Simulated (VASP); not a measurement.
# NbPd3 (I4/mmm) in VASP: further runs

NbPd3 is run at these levels: r2SCAN; tasks: single point.

All numbers are computed with VASP 6.6.1; they aren't measurements. Logs are shortened: lines on timing, memory, paths and dates and some standing lists are left out, and cuts for length are marked.

## Step 1: The cell of the first run

It takes space group I4/mmm (No. 139, tetragonal). Conventional cell: a = 3.901 Å, b = 3.901 Å, c = 8.107 Å, α = 90.00°, β = 90.00°, γ = 90.00°. Within 3.6 Å of Nb (site symmetry 4/mmm) lie 12 Pd at 2.76 to 2.81 Å. Pd (site symmetry -4m2) has 8 Pd at 2.76 to 2.81 Å and 4 Nb at 2.81 Å within 3.6 Å. Pd (site symmetry 4/mmm) has 4 Nb at 2.76 Å and 8 Pd at 2.81 Å within 3.6 Å.

## Step 2: Single point, r2SCAN (strain along c alone, the other axes held: +1.0 %)

POSCAR

```
NbPd3
1.0
    3.9007400600      0.0000000000      0.0000000000
    0.0000000000      3.9007400600      0.0000000000
    0.0000000000      0.0000000000      8.1067390641
Nb Pd
2 6
Direct
    0.0000000000      0.0000000000      0.0000000000
    0.5000000000      0.5000000000      0.5000000000
    0.0000000000      0.5000000000      0.2500000000
    0.5000000000      0.0000000000      0.2500000000
    0.5000000000      0.5000000000      0.0000000000
    0.5000000000      0.0000000000      0.7500000000
    0.0000000000      0.5000000000      0.7500000000
    0.0000000000      0.0000000000      0.5000000000
```

INCAR.step1

```
PREC = Accurate
ENCUT = 520
ISMEAR = 0
SIGMA = 0.1
LREAL = F
LASPH = T
NELM = 100
NBANDS = 53
GGA = PE
ALGO = Normal
EDIFF = 1E-4
LWAVE = T
LCHARG = F
```

INCAR.step2

```
PREC = Accurate
ENCUT = 520
EDIFF = 1E-7
ISMEAR = 0
SIGMA = 0.1
LREAL = F
LASPH = T
NELM = 100
ALGO = Normal
ISIF = 2
LWAVE = F
LCHARG = F
METAGGA = R2SCAN
LMIXTAU = T
NBANDS = 53
ISTART = 1
```

KPOINTS

```
regular mesh
0
Gamma
  10 10 6
```

Potentials or basis: VASP PAW PBE potentials, release 64 (Nb_sv, Pd).

On the command line:

```sh
cat potpaw_PBE.64/Nb_sv/POTCAR potpaw_PBE.64/Pd/POTCAR > POTCAR
cp INCAR.step1 INCAR
mpirun -np 1 vasp_std > vasp.out
cp INCAR.step2 INCAR
mpirun -np 1 vasp_std > vasp.out
```

OUTCAR:

```text
PREC = Accurate
   ENCUT = 520
   EDIFF = 1E-7
   ISMEAR = 0
   LREAL = F
   LASPH = T
   NELM = 100
   ISIF = 2
   METAGGA = R2SCAN
   ISTART = 1

 ion  position               nearest neighbor table
   1  0.000  0.000  0.000-   5 2.76   5 2.76   5 2.76   5 2.76   7 2.81   3 2.81   4 2.81   7 2.81
                             4 2.81   3 2.81   6 2.81   6 2.81
   2  0.500  0.500  0.500-   8 2.76   8 2.76   8 2.76   8 2.76   3 2.81   4 2.81   6 2.81   4 2.81
                             3 2.81   7 2.81   6 2.81   7 2.81
   3  0.000  0.500  0.250-   4 2.76   4 2.76   4 2.76   4 2.76   8 2.81   1 2.81   2 2.81   8 2.81
                             2 2.81   1 2.81   5 2.81   5 2.81
   4  0.500  0.000  0.250-   3 2.76   3 2.76   3 2.76   3 2.76   8 2.81   2 2.81   2 2.81   5 2.81
                             1 2.81   1 2.81   8 2.81   5 2.81
   5  0.500  0.500  0.000-   1 2.76   1 2.76   1 2.76   1 2.76   7 2.81   3 2.81   4 2.81   6 2.81
                             4 2.81   3 2.81   7 2.81   6 2.81
   6  0.500  0.000  0.750-   7 2.76   7 2.76   7 2.76   7 2.76   8 2.81   2 2.81   5 2.81   2 2.81
                             1 2.81   5 2.81   8 2.81   1 2.81
   7  0.000  0.500  0.750-   6 2.76   6 2.76   6 2.76   6 2.76   8 2.81   1 2.81   2 2.81   8 2.81
                             2 2.81   5 2.81   5 2.81   1 2.81
   8  0.000  0.000  0.500-   2 2.76   2 2.76   2 2.76   2 2.76   7 2.81   3 2.81   3 2.81   7 2.81
                             4 2.81   4 2.81   6 2.81   6 2.81

  LATTYP: Found a simple tetragonal cell.
 ALAT       =     3.9007400600
 C/A-ratio  =     2.0782566742

  Lattice vectors:

 A1 = (   3.9007400600,   0.0000000000,   0.0000000000)
 A2 = (   0.0000000000,   3.9007400600,   0.0000000000)
 A3 = (   0.0000000000,   0.0000000000,   8.1067390641)

Analysis of symmetry for initial positions (statically):
=====================================================================
 Subroutine PRICEL returns following result:

  LATTYP: Found a body centered tetragonal cell.
 ALAT       =     3.9007400600
 C/A-ratio  =     2.0782566742

  Lattice vectors:

 A1 = (   1.9503700300,  -1.9503700300,  -4.0533695321)
 A2 = (  -1.9503700300,   1.9503700300,  -4.0533695321)
 A3 = (   1.9503700300,   1.9503700300,   4.0533695321)

   2 primitive cells build up your supercell.

 Routine SETGRP: Setting up the symmetry group for a
 simple tetragonal supercell.

 Subroutine GETGRP returns: Found 16 space group operations
 (whereof 16 operations were pure point group operations)
 out of a pool of 16 trial point group operations.

The static configuration has the point symmetry D_4h.

Analysis of symmetry for dynamics (positions and initial velocities):
=====================================================================
 Subroutine PRICEL returns following result:
[... 130 lines left out ...]
   ISIF   =      2    stress and relaxation
   ISYM   =      2    0-nonsym 1-usesym 2-fastsym
   POTIM  = 0.5000    time-step for ionic-motion
   TEBEG  =    0.0;   TEEND  =   0.0 temperature during run
   PSTRESS=    0.0 pullay stress
   NELECT =      86.0000    total number of electrons
   NUPDOWN=      -1.0000    fix difference up-down
   EMIN   =  10.00;   EMAX   =-10.00  energy-range for DOS
   EFERMI =   0.00;   METHOD = LEGACY
   ISMEAR =     0;   SIGMA  =   0.10  broadening in eV -4-tet -1-fermi 0-gaus
   EFERMI_NEDOS =   21; number of points for ismear=-14 and -15
   IALGO  =     38    algorithm
   IMIX   =      4    mixing-type and parameters
     AMIX     =   0.40;   BMIX     =  1.00
     AMIX_MAG =   1.60;   BMIX_MAG =  1.00
  volume/ion in A,a.u.               =      15.42       104.05
  Fermi-wavevector in a.u.,A,eV,Ry     =   1.451647  2.743214 28.671257  2.107278
  Thomas-Fermi vector in A             =   2.569120
   LORBIT       =      0    0 simple, 1 ext, 2 COOP (PROOUT), +10 PAW based schemes
   METAGGA = R2SCAN    functional components
   LHFCALC =     F    Hartree Fock is set to
   AEXX    =    0.0000 exact exchange contribution
   IVDW    =     0    specifies the selected vdW correction
   LEPSILON=     F    determine dielectric tensor
   LRPA    =     F    only Hartree local field effects (RPA)
 non-spin polarized calculation
 Gauss-broadening in eV      SIGMA  =   0.10
  energy-cutoff  :      520.00
  volume of cell :      123.35
 maximum number of plane-waves:      3348
 NGX is ok and might be reduce to    30
   NGX = 15   NGY = 15   NGZ = 31

 number of electron      86.0000020 magnetization

 Free energy of the ion-electron system (eV)
  ---------------------------------------------------
  ext. energy  EPLUGINS =         0.00000000
  ---------------------------------------------------
  free energy    TOTEN  =      -190.96308749 eV

  energy without entropy =     -190.94484321  energy(sigma->0) =     -190.95396535

 E-fermi :  10.9715     XC(G=0): -14.1513

 val. band max:       10.9546352524   @ k =   0.3000   0.2000   0.0000
 cond. band min:      10.9758150883   @ k =   0.4000   0.4000   0.1667
 fundamental gap:      0.0211798360
 Fermi energy:        10.9714614817

 k-point     1 :       0.0000    0.0000    0.0000
  band No.  band energies     occupation
      1     -46.7889      2.00000
      2     -46.7877      2.00000
      3     -22.0802      2.00000
      4     -22.0802      2.00000
      5     -22.0775      2.00000
      6     -22.0775      2.00000
[... 1333 lines left out ...]
     52      13.7209      0.00000
     53      15.1088      0.00000

 [... further k-points ...]
[... 5 lines left out ...]
  --------------------------------------------------------------------------------------
  -------------------------------------------------------------------------------------
  Total       -0.8190697     -0.8190697     -2.0333690      0.0000000     -0.0000000     -0.0000000
  in kB      -10.6387659    -10.6387659    -26.4111041      0.0000000     -0.0000000     -0.0000000
  external PRESSURE =     -15.8962119 kB  Pullay stress =       0.0000000 kB

 VOLUME and BASIS-vectors are now :
 -----------------------------------------------------------------------------
  energy-cutoff  :      520.00
  volume of cell :      123.35
      direct lattice vectors                 reciprocal lattice vectors
     3.900740060  0.000000000  0.000000000     0.256361609  0.000000000  0.000000000
     0.000000000  3.900740060  0.000000000     0.000000000  0.256361609  0.000000000
     0.000000000  0.000000000  8.106739064     0.000000000  0.000000000  0.123354162

 POSITION                                       TOTAL-FORCE (eV/Angst)
 -----------------------------------------------------------------------------------
      0.00000      0.00000      0.00000         0.000000      0.000000      0.000000
      1.95037      1.95037      4.05337         0.000000      0.000000     -0.000000
      0.00000      1.95037      2.02668         0.000000      0.000000      0.000000
      1.95037      0.00000      2.02668         0.000000      0.000000      0.000000
      1.95037      1.95037      0.00000        -0.000000     -0.000000     -0.000000
      1.95037      0.00000      6.08005        -0.000000      0.000000      0.000000
      0.00000      1.95037      6.08005         0.000000      0.000000     -0.000000
      0.00000      0.00000      4.05337         0.000000      0.000000      0.000000
 -----------------------------------------------------------------------------------
    total drift:                                0.000000      0.000000      0.000000

  FREE ENERGIE OF THE ION-ELECTRON SYSTEM (eV)
  ---------------------------------------------------
  free  energy   TOTEN  =      -190.9630874917 eV

  energy  without entropy=     -190.9448432148  energy(sigma->0) =     -190.95396535
```

OUTCAR.step1:

```text
PREC = Accurate
   ENCUT = 520
   ISMEAR = 0
   LREAL = F
[... 1612 lines left out ...]
      1.95037      1.95037      0.00000         0.000000      0.000000     -0.000000
      1.95037      0.00000      6.08005        -0.000000      0.000000      0.000000
      0.00000      1.95037      6.08005         0.000000     -0.000000     -0.000000
      0.00000      0.00000      4.05337        -0.000000      0.000000     -0.000000
 -----------------------------------------------------------------------------------
    total drift:                                0.000000      0.000000      0.000000

  FREE ENERGIE OF THE ION-ELECTRON SYSTEM (eV)
  ---------------------------------------------------
  free  energy   TOTEN  =       -55.2175290898 eV

  energy  without entropy=      -55.1975922295  energy(sigma->0) =      -55.20756066
```

Wall time 50 min (1 thread of Oxide Virtual Turin-like, shared host); peak memory 0.5 GiB.

Results:

| Quantity | Value |
| --- | --- |
| Free energy | -190.9631 eV |
| Pressure | -1.6 GPa |
| Band gap on the k mesh | zero (bands 43 and 44 overlap by 1.79 eV) |

Stress tensor (GPa, compression positive):
```
-1.06  0.00  0.00
 0.00 -1.06  0.00
 0.00  0.00 -2.64
```

Caveat: the cell differs from its parent crystal (strain along c alone, the other axes held: +1.0 %); the PAW data sets were made with another functional, which shifts forces and pressure a little.

## Step 3: Single point, r2SCAN (strain along c alone, the other axes held: +3.0 %)

POSCAR, as its differences from that of step 2:

```diff
@@ -4,3 +4,3 @@
     0.0000000000      3.9007400600      0.0000000000
-    0.0000000000      0.0000000000      8.1067390641
+    0.0000000000      0.0000000000      8.2672685505
 Nb Pd
```

INCAR.step1

```
SYSTEM = NbPd3
ALGO     = Normal         ! electronic algorithm
EDIFF    = 1E-4           ! SCF threshold, eV
ENCUT    = 520            ! plane-wave cutoff, eV
GGA      = PE             ! functional
ISMEAR   = 0              ! smearing method
LASPH    = .TRUE.         ! aspherical terms in the spheres
LCHARG   = .FALSE.        ! write CHGCAR
LREAL    = .FALSE.        ! projectors in reciprocal space
LWAVE    = .TRUE.         ! write WAVECAR
NBANDS   = 53             ! bands
NELM     = 80             ! most SCF steps
PREC     = Accurate       ! precision mode
SIGMA    = 0.1            ! smearing width, eV
```

INCAR.step2

```
SYSTEM = NbPd3
ALGO     = Normal         ! electronic algorithm
EDIFF    = 1E-7           ! SCF threshold, eV
ENCUT    = 520            ! plane-wave cutoff, eV
ISIF     = 2              ! what is computed and relaxed
ISMEAR   = 0              ! smearing method
ISTART   = 1            
LASPH    = .TRUE.         ! aspherical terms in the spheres
LCHARG   = .FALSE.        ! write CHGCAR
LMIXTAU  = .TRUE.       
LREAL    = .FALSE.        ! projectors in reciprocal space
LWAVE    = .FALSE.        ! write WAVECAR
METAGGA  = R2SCAN         ! meta-GGA
NBANDS   = 53             ! bands
NELM     = 80             ! most SCF steps
PREC     = Accurate       ! precision mode
SIGMA    = 0.1            ! smearing width, eV
```

KPOINTS

```
k-points
0
G
  10 10 6
  0 0 0
```

Potentials or basis: VASP PAW PBE potentials, release 64 (Nb_sv, Pd).

On the command line:

```sh
cat potpaw_PBE.64/Nb_sv/POTCAR potpaw_PBE.64/Pd/POTCAR > POTCAR
cp INCAR.step1 INCAR
mpirun -np 1 vasp_std > vasp.out
cp INCAR.step2 INCAR
mpirun -np 1 vasp_std > vasp.out
```

Run time: 63 min. Hardware: 1 thread of Oxide Virtual Turin-like, shared host; peak memory 0.51 GiB.

Results (log left out):

```
Free energy            : -190.8799 eV
Pressure               : -5.4 GPa
Band gap on the k mesh : zero (bands 43 and 44 overlap by 1.81 eV)
```

Stress tensor (GPa, compression positive):
```
-3.97  0.00  0.00
 0.00 -3.97  0.00
 0.00  0.00 -8.30
```

Levels at points of the mesh, in eV from the Fermi level:
```tsv
k point	band 40	band 41	band 42	band 43	band 44	band 45	band 46	band 47
(0.00, 0.00, 0.00)	-0.28	-0.28	0.57	1.10	1.26	1.26	1.57	1.84
(0.50, 0.00, 0.00)	-1.61	-1.54	-1.54	-0.60	-0.60	0.03	0.03	0.99
(0.50, 0.50, 0.00)	-1.14	0.61	0.61	0.63	0.63	0.90	0.90	1.11
(0.00, 0.00, 0.50)	-0.41	-0.28	-0.28	1.02	1.02	1.02	1.02	1.29
(0.50, 0.00, 0.50)	-1.30	-1.17	-1.17	-0.61	-0.61	-0.14	-0.14	1.06
(0.50, 0.50, 0.50)	-1.48	-1.18	-1.18	0.79	0.79	0.79	0.79	1.59
```

Caveat: the cell differs from its parent crystal (strain along c alone, the other axes held: +3.0 %); the cell stands under tension; the PAW data sets were made with another functional, which shifts forces and pressure a little.

The gap in the log of VASP goes by the Fermi energy; the results here count the filled bands.